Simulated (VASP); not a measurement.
# TiNbB2 (Amm2) in VASP: further runs

TiNbB2 is run at these levels: PBEsol; tasks: single point.

Everything below comes from runs of VASP 6.6.1. Logs are shortened: lines on timing, memory, paths and dates and some standing lists are left out, and cuts for length are marked.

## Step 1: The cell of the first run

It takes space group Amm2 (No. 38, orthorhombic). Conventional cell: a = 2.937 Å, b = 3.208 Å, c = 9.098 Å, α = 90.00°, β = 90.00°, γ = 90.00°. Ti (site symmetry mm2) has 6 B at 2.12 to 2.23 Å and 2 Nb at 2.79 Å within 2.8 Å. Nb (site symmetry mm2) has 7 B at 2.38 to 2.68 Å and 6 Ti at 2.79 to 3.08 Å and 4 Nb at 2.94 to 3.21 Å within 3.3 Å. B (site symmetry mm2) has 2 B at 1.72 Å and 4 Ti at 2.23 Å within 2.3 Å. Within 2.4 Å of B (site symmetry mm2) lie 2 B at 1.72 Å and 2 Ti at 2.12 Å and 4 Nb at 2.38 Å.

## Step 2: Single point, PBEsol (strained)

File INCAR:

```
SYSTEM = TiNbB2
  PREC = Accurate
  ENCUT = 520
  EDIFF = 1E-6
  ISMEAR = 0
  SIGMA = 0.1
  LREAL = .FALSE.
  LASPH = .TRUE.
  NELM = 100
  ALGO = Normal
  ISIF = 2
  LWAVE = .FALSE.
  LCHARG = .FALSE.
  GGA = PS
  NBANDS = 24
```

File KPOINTS:

```
regular mesh
0
G
  14 14 14
  0 0 0
```

File POSCAR:

```
TiNbB2
1.0
    2.9368491047      0.0000000000      0.0000000000
    0.0000000000      1.6039132074      4.5492204625
    0.0000000000     -1.6039132074      4.5492204625
Ti Nb B
1 1 2
Direct
    0.0000000000      0.1169503366      0.1169503366
    0.5000000000      0.8567010006      0.8567010006
    0.5000000000      0.5625687927      0.5625687927
    0.0000000000      0.4637798701      0.4637798701
```

Potentials or basis: VASP PAW PBE potentials, release 64 (Ti_sv, Nb_sv, B).

Run with:

```console
$ cat potpaw_PBE.64/Ti_sv/POTCAR potpaw_PBE.64/Nb_sv/POTCAR potpaw_PBE.64/B/POTCAR > POTCAR
$ mpirun -np 1 vasp_std > vasp.out
```

OUTCAR:

```text
SYSTEM = TiNbB2
   PREC = Accurate
   ENCUT = 520
   EDIFF = 1E-6
   ISMEAR = 0
   LREAL = .FALSE.
   LASPH = .TRUE.
   NELM = 100
   ISIF = 2
   GGA = PS

 ion  position               nearest neighbor table
   1  0.000  0.117  0.117-   4 2.12   4 2.12   3 2.23   3 2.23   3 2.23   3 2.23   2 2.79   2 2.79

   2  0.500  0.857  0.857-   4 2.38   4 2.38   4 2.38   4 2.38   3 2.47   3 2.47   1 2.79   1 2.79

   3  0.500  0.563  0.563-   4 1.72   4 1.72   1 2.23   1 2.23   1 2.23   1 2.23   2 2.47   2 2.47

   4  0.000  0.464  0.464-   3 1.72   3 1.72   1 2.12   1 2.12   2 2.38   2 2.38   2 2.38   2 2.38

  LATTYP: Found a base centered orthorhombic cell.
 ALAT       =     3.2078264148
 B/A-ratio  =     2.8363258320
 C/A-ratio  =     0.9155261928

  Lattice vectors:

 A1 = (   0.0000000000,   1.6039132074,  -4.5492204625)
 A2 = (   0.0000000000,   1.6039132074,   4.5492204625)
 A3 = (   2.9368491047,   0.0000000000,   0.0000000000)

Analysis of symmetry for initial positions (statically):
=====================================================================
 Subroutine PRICEL returns:
 Original cell was already a primitive cell.

 Routine SETGRP: Setting up the symmetry group for a
 base centered orthorhombic supercell.

 Subroutine GETGRP returns: Found  4 space group operations
 (whereof  4 operations were pure point group operations)
 out of a pool of  8 trial point group operations.

The static configuration has the point symmetry C_2v.

Analysis of symmetry for dynamics (positions and initial velocities):
=====================================================================
 Subroutine PRICEL returns:
 Original cell was already a primitive cell.

 Routine SETGRP: Setting up the symmetry group for a
 base centered orthorhombic supercell.

 Subroutine GETGRP returns: Found  4 space group operations
 (whereof  4 operations were pure point group operations)
 out of a pool of  8 trial point group operations.

The dynamic configuration has the point symmetry C_2v.

 Subroutine INISYM returns: Found  4 space group operations
 (whereof  4 operations are pure point group operations),
 and found     1 'primitive' translations

----------------------------------------------------------------------------------------

[... 92 lines left out ...]
   LSORBIT =      F    spin-orbit coupling
   LASPH  =      T    aspherical Exc in radial PAW
   ENCUT  =  520.0 eV  38.22 Ry    6.18 a.u.   5.46  8.97  8.97*2*pi/ulx,y,z
   NELM   =    100;   NELMIN=  2; NELMDL= -5     # of ELM steps
   EDIFF  = 0.1E-05   stopping-criterion for ELM
   LREAL  =      F    real-space projection
   EDIFFG = 0.1E-04   stopping-criterion for IOM
   NSW    =      0    number of steps for IOM
   IBRION =     -1    ionic relax: 0-MD 1-quasi-New 2-CG
   NFREE  =      0    steps in history (QN), initial steepest desc. (CG)
   ISIF   =      2    stress and relaxation
   ISYM   =      2    0-nonsym 1-usesym 2-fastsym
   POTIM  = 0.5000    time-step for ionic-motion
   TEBEG  =    0.0;   TEEND  =   0.0 temperature during run
   PSTRESS=    0.0 pullay stress
   NELECT =      31.0000    total number of electrons
   NUPDOWN=      -1.0000    fix difference up-down
   EMIN   =  10.00;   EMAX   =-10.00  energy-range for DOS
   EFERMI =   0.00;   METHOD = LEGACY
   ISMEAR =     0;   SIGMA  =   0.10  broadening in eV -4-tet -1-fermi 0-gaus
   EFERMI_NEDOS =   21; number of points for ismear=-14 and -15
   IALGO  =     38    algorithm
   IMIX   =      4    mixing-type and parameters
     AMIX     =   0.40;   BMIX     =  1.00
     AMIX_MAG =   1.60;   BMIX_MAG =  1.00
  volume/ion in A,a.u.               =      10.71        72.30
  Fermi-wavevector in a.u.,A,eV,Ry     =   1.469554  2.777055 29.382994  2.159589
  Thomas-Fermi vector in A             =   2.584917
   LORBIT       =      0    0 simple, 1 ext, 2 COOP (PROOUT), +10 PAW based schemes
   GGA     = PS    functional components
   LHFCALC =     F    Hartree Fock is set to
   AEXX    =    0.0000 exact exchange contribution
   IVDW    =     0    specifies the selected vdW correction
   LEPSILON=     F    determine dielectric tensor
   LRPA    =     F    only Hartree local field effects (RPA)
 non-spin polarized calculation
 Gauss-broadening in eV      SIGMA  =   0.10
  energy-cutoff  :      520.00
  volume of cell :       42.86
 maximum number of plane-waves:      1175
 NGX is ok and might be reduce to    24
   NGX = 11   NGY = 17   NGZ = 17

 number of electron      31.0000001 magnetization

 Free energy of the ion-electron system (eV)
  ---------------------------------------------------
  ext. energy  EPLUGINS =         0.00000000
  ---------------------------------------------------
  free energy    TOTEN  =       -35.94560783 eV

  energy without entropy =      -35.93478484  energy(sigma->0) =      -35.94019633

 E-fermi :  10.1937     XC(G=0): -12.8258

 val. band max:       10.1934433057   @ k =   0.5000   0.5000  -0.0000
 cond. band min:      10.1947918486   @ k =   0.2143   0.5000   0.5000
 fundamental gap:      0.0013485429
 Fermi energy:        10.1936583024

 k-point     1 :       0.0000    0.0000    0.0000
  band No.  band energies     occupation
      1     -45.5780      2.00000
      2     -44.1860      2.00000
      3     -22.1852      2.00000
      4     -21.9798      2.00000
      5     -21.7331      2.00000
      6     -20.2798      2.00000
[... 637 lines left out ...]
     23      16.9898      0.00000
     24      18.3618      0.00000

 [... further k-points ...]

------------------------ aborting loop because EDIFF is reached ----------------------------------------

  FORCE on cell =-STRESS in cart. coord.  units (eV):
  Direction    XX          YY          ZZ          XY          YZ          ZX
  --------------------------------------------------------------------------------------
  -------------------------------------------------------------------------------------
  Total        6.4268260      3.9126451      0.5388432      0.0000000      0.0000000      0.0000000
  in kB      240.2578834    146.2687551     20.1438991      0.0000000      0.0000000      0.0000000
  external PRESSURE =     135.5568459 kB  Pullay stress =       0.0000000 kB

 VOLUME and BASIS-vectors are now :
 -----------------------------------------------------------------------------
  energy-cutoff  :      520.00
  volume of cell :       42.86
      direct lattice vectors                 reciprocal lattice vectors
     2.936849105  0.000000000  0.000000000     0.340500981  0.000000000  0.000000000
     0.000000000  1.603913207  4.549220463     0.000000000  0.311737566  0.109908940
     0.000000000 -1.603913207  4.549220463     0.000000000 -0.311737566  0.109908940

 POSITION                                       TOTAL-FORCE (eV/Angst)
 -----------------------------------------------------------------------------------
      0.00000      0.00000      1.06407         0.000000      0.000000      4.170250
      1.46842      0.00000      7.79464         0.000000      0.000000     -1.219456
      1.46842      0.00000      5.11850         0.000000      0.000000     -0.651280
      0.00000      0.00000      4.21967         0.000000      0.000000     -2.299514
 -----------------------------------------------------------------------------------
    total drift:                                0.000000      0.000000      0.000757

  FREE ENERGIE OF THE ION-ELECTRON SYSTEM (eV)
  ---------------------------------------------------
  free  energy   TOTEN  =       -35.9456078253 eV

  energy  without entropy=      -35.9347848401  energy(sigma->0) =      -35.94019633
```

stdout:

```text
POSCAR found type information on POSCAR TiNbB
 POSCAR found :  3 types and       4 ions
 scaLAPACK will be used
 -----------------------------------------------------------------------------
|                                                                             |
|                                                                             |
|     You enforced a specific xc type in the INCAR file but a different       |
|     I HOPE YOU KNOW WHAT YOU ARE DOING!                                     |
|                                                                             |
 -----------------------------------------------------------------------------

 LDA part: xc-table for (Slater+PW92), standard interpolation
 POSCAR, INCAR and KPOINTS ok, starting setup
 FFT: planning ... GRIDC
 FFT: planning ... GRID_SOFT
 FFT: planning ... GRID
 WAVECAR not read
 entering main loop
```

It took 3.1 min on 1 thread of Intel Xeon 6975P-C (Granite Rapids), shared host; peak memory 0.57 GiB.

What came out:

* Free energy: -35.9456 eV
* Pressure: 13.6 GPa
* Largest force: 4.170 eV/Å
* Band gap on the k mesh: zero (an odd number of electrons rules out a gap without spin polarisation)

Forces on the atoms (eV/Å):
```
Ti   0.000  0.000  4.170
Nb   0.000  0.000 -1.219
B    0.000  0.000 -0.651
B    0.000  0.000 -2.300
```

Caveat: the cell differs from its parent crystal (strained); the pressure is far from zero, so the cell isn’t at rest at this level; the potentials were made for another functional, which shifts forces and pressure.

[end of part 1 of 2]
